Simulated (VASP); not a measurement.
# LiNi2OF3 (P-3m1) in VASP: electric field gradients with PBEsol+U

Aim: the electric field gradients of LiNi2OF3 with PBEsol+U.

Everything below comes from runs of VASP 6.6.1. Logs are shortened: lines on timing, memory, paths and dates and some standing lists are left out, and cuts for length are marked.

## (1) The cell of the first run

Symmetry: P-3m1, No. 164, trigonal system. The conventional cell has a = 5.942 Å, b = 5.942 Å, c = 5.053 Å, α = 90.00°, β = 90.00°, γ = 120.00°. Within 2.7 Å of Ni (site symmetry -3m) lie 6 F at 2.07 Å. Ni (site symmetry 2/m) has 2 O at 1.91 Å and 4 F at 2.20 Å within 2.5 Å. Within 2.6 Å of F (site symmetry m) lie 1 Li at 1.97 Å and 3 Ni at 2.07 to 2.20 Å. Within 2.4 Å of O (site symmetry 3m) lie 1 Li at 1.83 Å and 3 Ni at 1.91 Å. Li (site symmetry 3m) has 1 O at 1.83 Å and 3 F at 1.97 Å within 2.4 Å.

## (2) Electric field gradients, PBEsol+U, collinear spin, ferrimagnetic start

Contents of INCAR:

```
SYSTEM = LiNi2OF3
PREC = Accurate
ENCUT = 520
EDIFF = 1E-8
ISMEAR = -1
SIGMA = 0.02
LREAL = .False.
LASPH = .True.
NELM = 150
ALGO = Normal
ISIF = 2
LWAVE = .False.
LCHARG = .False.
ISPIN = 2
MAGMOM = 1.8 -1.6 1.6 1.6 0 0 0 0 0 0 0 0 0 0
LORBIT = 11
LMAXMIX = 4
LDAU = .True.
LDAUTYPE = 2
LDAUL = 2 -1 -1 -1
LDAUU = 5 0 0 0
LDAUJ = 0 0 0 0
LDAUPRINT = 1
GGA = PS
LEFG = .True.
NBANDS = 67
KPAR = 4
```

Contents of KPOINTS:

```
regular mesh
0
Gamma
  5 5 5
  0 0 0
```

Contents of POSCAR:

```
LiNi2OF3
1.0
    5.9421442971      0.0000000000      0.0000000000
   -2.9710721485      5.1460479142      0.0000000000
    0.0000000000      0.0000000000      5.0527590000
Ni F O Li
4 6 2 2
Direct
    0.0000000000      0.0000000000      0.0000000000
    0.5000000000      0.5000000000      0.5000000000
    0.0000000000      0.5000000000      0.5000000000
    0.5000000000      0.0000000000      0.5000000000
    0.1686608118      0.3373216235      0.7750667375
    0.6626783765      0.8313391882      0.7750667375
    0.8313391882      0.1686608118      0.2249332625
    0.1686608118      0.8313391882      0.7750667375
    0.3373216235      0.1686608118      0.2249332625
    0.8313391882      0.6626783765      0.2249332625
    0.3333333333      0.6666666667      0.3343391393
    0.6666666667      0.3333333333      0.6656608607
    0.3333333333      0.6666666667      0.9726370305
    0.6666666667      0.3333333333      0.0273629695
```

Potentials or basis: VASP PAW PBE potentials, release 64 (Ni, F, O, Li_sv).

Started as:

```bash
$ cat potpaw_PBE.64/Ni/POTCAR potpaw_PBE.64/F/POTCAR potpaw_PBE.64/O/POTCAR potpaw_PBE.64/Li_sv/POTCAR > POTCAR
$ mpirun -np 4 vasp_std > vasp.out
```

OUTCAR:

```text
SYSTEM = LiNi2OF3
   PREC = Accurate
   ENCUT = 520
   EDIFF = 1E-8
   ISMEAR = -1
   LREAL = .False.
   LASPH = .True.
   NELM = 150
   ISIF = 2
   ISPIN = 2
   LORBIT = 11
   GGA = PS

 ion  position               nearest neighbor table
   1  0.000  0.000  0.000-   5 2.07  10 2.07   9 2.07   6 2.07   7 2.07   8 2.07
   2  0.500  0.500  0.500-  11 1.91  12 1.91   6 2.20   9 2.20   5 2.20  10 2.20   4 2.97   4 2.97
                             3 2.97   3 2.97
   3  0.000  0.500  0.500-  11 1.91  12 1.91   7 2.20   8 2.20   5 2.20  10 2.20   4 2.97   4 2.97
                             2 2.97   2 2.97
   4  0.500  0.000  0.500-  11 1.91  12 1.91   7 2.20   8 2.20   6 2.20   9 2.20   2 2.97   2 2.97
                             3 2.97   3 2.97
   5  0.169  0.337  0.775-  13 1.97   1 2.07   2 2.20   3 2.20
   6  0.663  0.831  0.775-  13 1.97   1 2.07   2 2.20   4 2.20
   7  0.831  0.169  0.225-  14 1.97   1 2.07   3 2.20   4 2.20
   8  0.169  0.831  0.775-  13 1.97   1 2.07   3 2.20   4 2.20
   9  0.337  0.169  0.225-  14 1.97   1 2.07   2 2.20   4 2.20
  10  0.831  0.663  0.225-  14 1.97   1 2.07   2 2.20   3 2.20
  11  0.333  0.667  0.334-  13 1.83   4 1.91   3 1.91   2 1.91
  12  0.667  0.333  0.666-  14 1.83   4 1.91   3 1.91   2 1.91
  13  0.333  0.667  0.973-  11 1.83   8 1.97   5 1.97   6 1.97
  14  0.667  0.333  0.027-  12 1.83   7 1.97  10 1.97   9 1.97

  LATTYP: Found a hexagonal cell.
 ALAT       =     5.9421442971
 C/A-ratio  =     0.8503258668

  Lattice vectors:

 A1 = (   5.9421442971,   0.0000000000,   0.0000000000)
 A2 = (  -2.9710721485,   5.1460479142,   0.0000000000)
 A3 = (   0.0000000000,   0.0000000000,   5.0527590000)

Analysis of symmetry for initial positions (statically):
=====================================================================
 Subroutine PRICEL returns:
 Original cell was already a primitive cell.

 Routine SETGRP: Setting up the symmetry group for a
 hexagonal supercell.

 Subroutine GETGRP returns: Found 12 space group operations
 (whereof 12 operations were pure point group operations)
 out of a pool of 24 trial point group operations.

The static configuration has the point symmetry D_3d.

Analysis of symmetry for dynamics (positions and initial velocities):
=====================================================================
 Subroutine PRICEL returns:
 Original cell was already a primitive cell.

 Routine SETGRP: Setting up the symmetry group for a
 hexagonal supercell.

 Subroutine GETGRP returns: Found 12 space group operations
 (whereof 12 operations were pure point group operations)
 out of a pool of 24 trial point group operations.

The dynamic configuration has the point symmetry D_3d.

Analysis of structural, dynamic, and magnetic symmetry:
=====================================================================
 Subroutine PRICEL returns:
 Original cell was already a primitive cell.

 Routine SETGRP: Setting up the symmetry group for a
 hexagonal supercell.

 Subroutine GETGRP returns: Found  4 space group operations
 (whereof  4 operations were pure point group operations)
 out of a pool of 24 trial point group operations.

The overall configuration has the point symmetry C_2h.

 Subroutine INISYM returns: Found  4 space group operations
 (whereof  4 operations are pure point group operations),
 and found     1 'primitive' translations

----------------------------------------------------------------------------------------

                                     Primitive cell

  volume of cell :     154.5061

  direct lattice vectors                    reciprocal lattice vectors
     5.942144297  0.000000000  0.000000000     0.168289417  0.097161940  0.000000000
    -2.971072148  5.146047914  0.000000000     0.000000000  0.194323881  0.000000000
     0.000000000  0.000000000  5.052759000     0.000000000  0.000000000  0.197911676

  length of vectors
     5.942144297  5.942144297  5.052759000     0.194323881  0.194323881  0.197911676

  position of ions in fractional coordinates (direct lattice)
[... 3431 lines left out ...]
  in kB      -66.7113359    -66.5766784    -62.6199742      0.1166168      0.1043421     -0.1816420
  external PRESSURE =     -65.3026628 kB  Pullay stress =       0.0000000 kB

 VOLUME and BASIS-vectors are now :
 -----------------------------------------------------------------------------
  energy-cutoff  :      520.00
  volume of cell :      154.51
      direct lattice vectors                 reciprocal lattice vectors
     5.942144297  0.000000000  0.000000000     0.168289417  0.097161940  0.000000000
    -2.971072148  5.146047914  0.000000000     0.000000000  0.194323881  0.000000000
     0.000000000  0.000000000  5.052759000     0.000000000  0.000000000  0.197911676

 POSITION                                       TOTAL-FORCE (eV/Angst)
 -----------------------------------------------------------------------------------
      0.00000      0.00000      0.00000        -0.000000      0.000000     -0.000000
      1.48554      2.57302      2.52638        -0.000000      0.000000     -0.000000
     -1.48554      2.57302      2.52638        -0.000000      0.000000     -0.000000
      2.97107      0.00000      2.52638        -0.000000      0.000000     -0.000000
      0.00000      1.73587      3.91623         0.019910     -0.053159     -0.078503
      1.46776      4.27811      3.91623         0.055992      0.009337     -0.078503
      4.43883      0.86794      1.13653         0.044261     -0.025554      0.059498
     -1.46776      4.27811      3.91623        -0.044261      0.025554     -0.059498
      1.50331      0.86794      1.13653        -0.055992     -0.009337      0.078503
      2.97107      3.41017      1.13653        -0.019910      0.053159      0.078503
     -0.00000      3.43070      1.68934         0.016867     -0.009738      0.452662
      2.97107      1.71535      3.36342        -0.016867      0.009738     -0.452662
     -0.00000      3.43070      4.91450        -0.000259      0.000150     -0.013985
      2.97107      1.71535      0.13826         0.000259     -0.000150      0.013985
 -----------------------------------------------------------------------------------
    total drift:                                0.000000     -0.000000      0.000000

  FREE ENERGIE OF THE ION-ELECTRON SYSTEM (eV)
  ---------------------------------------------------
  free  energy   TOTEN  =       -68.4213743390 eV

  energy  without entropy=      -68.4213743390  energy(sigma->0) =      -68.42137434

 Electric field gradients (V/A^2)
---------------------------------------------------------------------
 ion       V_xx      V_yy      V_zz      V_xy      V_xz      V_yz
---------------------------------------------------------------------
   1       2.162     0.253    -2.415    -1.653    -0.016     0.009
   2     -75.860    41.059    34.801   101.255  -102.431    59.139
   3     -76.368    40.518    35.849  -104.746   100.389    59.462
   4     102.009  -137.859    35.849    -1.760    -1.301  -116.670
   5     -15.574    16.146    -0.572     1.259    -0.637   -57.860
   6       7.126    -6.554    -0.572    14.365    49.790    29.481
   7       8.375    -7.834    -0.541   -14.038   -49.268    28.445
   8       8.375    -7.834    -0.541   -14.038   -49.268    28.445
   9       7.126    -6.554    -0.572    14.365    49.790    29.481
  10     -15.574    16.146    -0.572     1.259    -0.637   -57.860
  11      18.712    17.061   -35.774    -1.430    -0.199     0.115
  12      18.712    17.061   -35.774    -1.430    -0.199     0.115
  13       0.585     0.589    -1.174     0.004    -0.001     0.001
  14       0.585     0.589    -1.174     0.004    -0.001     0.001
---------------------------------------------------------------------

 Electric field gradients after diagonalization (V/A^2)
 (convention: |V_zz| > |V_xx| > |V_yy|)
----------------------------------------------------------------------
 ion       V_xx      V_yy      V_zz     asymmetry (V_yy - V_xx)/ V_zz
----------------------------------------------------------------------
   1      -2.415    -0.701     3.117       0.550
   2      99.518    95.637  -195.155       0.020
   3     102.043    94.426  -196.470       0.039
   4     102.043    94.426  -196.470       0.039
   5     -50.677   -15.594    66.270       0.529
   6     -50.677   -15.594    66.270       0.529
   7     -49.553   -15.939    65.492       0.513
   8     -49.553   -15.939    65.492       0.513
   9     -50.677   -15.594    66.270       0.529
  10     -50.677   -15.594    66.270       0.529
  11      19.539    16.236   -35.775       0.092
  12      19.539    16.236   -35.775       0.092
  13       0.592     0.583    -1.174       0.008
  14       0.592     0.583    -1.174       0.008
----------------------------------------------------------------------

           NMR quadrupolar parameters

 Cq : quadrupolar parameter    Cq=e*Q*V_zz/h
 eta: asymmetry parameters     (V_yy - V_xx)/ V_zz
 Q  : nuclear electric quadrupole moment in mb (millibarn)
----------------------------------------------------------------------
 ion       Cq(MHz)       eta       Q (mb)
----------------------------------------------------------------------
   1       0.008       0.550       1.000
   2      -0.472       0.020       1.000
   3      -0.475       0.039       1.000
   4      -0.475       0.039       1.000
   5       0.160       0.529       1.000
   6       0.160       0.529       1.000
   7       0.158       0.513       1.000
   8       0.158       0.513       1.000
   9       0.160       0.529       1.000
  10       0.160       0.529       1.000
  11      -0.087       0.092       1.000
  12      -0.087       0.092       1.000
  13      -0.003       0.008       1.000
  14      -0.003       0.008       1.000
----------------------------------------------------------------------

 total charge

# of ion       s       p       d       tot
------------------------------------------
    1        0.266   0.312   8.106   8.685
    2        0.354   0.411   8.178   8.943
    3        0.353   0.411   8.180   8.943
    4        0.353   0.411   8.180   8.943
    5        1.731   4.335   0.000   6.066
    6        1.731   4.335   0.000   6.066
    7        1.731   4.336   0.000   6.067
    8        1.731   4.336   0.000   6.067
    9        1.731   4.335   0.000   6.066
   10        1.731   4.335   0.000   6.066
   11        1.540   3.495   0.000   5.034
   12        1.540   3.495   0.000   5.034
   13        2.024   0.064   0.000   2.088
   14        2.024   0.064   0.000   2.088
--------------------------------------------------
tot         18.839  34.675  32.644  86.157

 magnetization (x)

# of ion       s       p       d       tot
------------------------------------------
    1        0.007   0.006   1.826   1.839
    2       -0.043  -0.004  -1.734  -1.781
    3        0.042   0.006   1.745   1.792
    4        0.042   0.006   1.745   1.792
    5        0.002   0.023   0.000   0.024
    6        0.002   0.023   0.000   0.024
    7        0.006   0.068   0.000   0.074
    8        0.006   0.068   0.000   0.074
    9        0.002   0.023   0.000   0.024
   10        0.002   0.023   0.000   0.024
   11        0.001   0.031   0.000   0.032
   12        0.001   0.031   0.000   0.032
   13        0.000   0.000   0.000   0.000
   14        0.000   0.000   0.000   0.000
--------------------------------------------------
tot          0.069   0.302   3.581   3.952
```

Run time: 14 min. Hardware: 4 MPI ranks of Intel Xeon Platinum 8259CL at 2.50GHz (Skylake/Cascade Lake), shared host; peak memory 0.73 GiB.

What came out:

```
Free energy                                           : -68.4214 eV
Largest force                                         : 0.453 eV/Å
Band gap on the k mesh                                : 2.08 eV (least direct gap 2.19 eV)
Net moment                                            : 4.00 μB per cell
Site moments                                          : Ni +1.84, -1.78, +1.79 (each value once); F +0.02, +0.07 (each value once); O +0.03; Li +0.00 μB
Largest electric field gradient by atom               : Ni +3.1, -195.2, -196.5 (each value once); F +66.3, +65.5 (each value once); O -35.8; Li -1.2 V/Å²
Valence electrons inside the program's atomic spheres : Ni 8.69, 8.94 (each value once); F 6.07; O 5.03; Li 2.09
```

Forces in eV/Å, atoms in the order of the input:
```
Ni   0.000  0.000  0.000
Ni   0.000  0.000  0.000
Ni   0.000  0.000  0.000
Ni   0.000  0.000  0.000
F    0.020 -0.053 -0.079
F    0.056  0.009 -0.079
F    0.044 -0.026  0.059
F   -0.044  0.026 -0.059
F   -0.056 -0.009  0.079
F   -0.020  0.053  0.079
O    0.017 -0.010  0.453
O   -0.017  0.010 -0.453
Li   0.000  0.000 -0.014
Li   0.000  0.000  0.014
```

Electric field gradients, principal values (V/Å²):
```csv
atom,least,middle,greatest (by size)
1 Ni,-0.701,-2.415,3.117
2 Ni,95.637,99.518,-195.155
3 Ni,94.426,102.043,-196.470
4 Ni,94.426,102.043,-196.470
5 F,-15.594,-50.677,66.270
6 F,-15.594,-50.677,66.270
7 F,-15.939,-49.553,65.492
8 F,-15.939,-49.553,65.492
9 F,-15.594,-50.677,66.270
10 F,-15.594,-50.677,66.270
11 O,16.236,19.539,-35.775
12 O,16.236,19.539,-35.775
13 Li,0.583,0.592,-1.174
14 Li,0.583,0.592,-1.174
```

Eigenvalues of the final occupation matrices:
| site | spin | trace | eigenvalues |
| --- | --- | --- | --- |
| site 1 d | 1 | 4.98 | 0.98 0.98 0.98 1.02 1.02 |
| site 1 d | 2 | 3.15 | 0.11 0.11 0.98 0.98 0.98 |
| site 2 d | 1 | 3.23 | 0.06 0.23 0.97 0.98 0.98 |
| site 2 d | 2 | 4.97 | 0.97 0.98 0.98 1.00 1.03 |
| site 3 d | 1 | 4.98 | 0.97 0.98 0.99 1.00 1.03 |
| site 3 d | 2 | 3.23 | 0.06 0.24 0.97 0.98 0.98 |
| site 4 d | 1 | 4.98 | 0.97 0.98 0.99 1.00 1.03 |
| site 4 d | 2 | 3.23 | 0.06 0.24 0.97 0.98 0.98 |

Caveat: the cutoff is under 1.25 times the usual one of these potentials, so pressure, stress and relaxed cells hold a basis-set (Pulay) error; without QUAD_EFG the Cq values of the log hold for a quadrupole moment of 1 mb, not for the nuclei; the PAW data sets were made with another functional, which shifts forces and pressure a little.
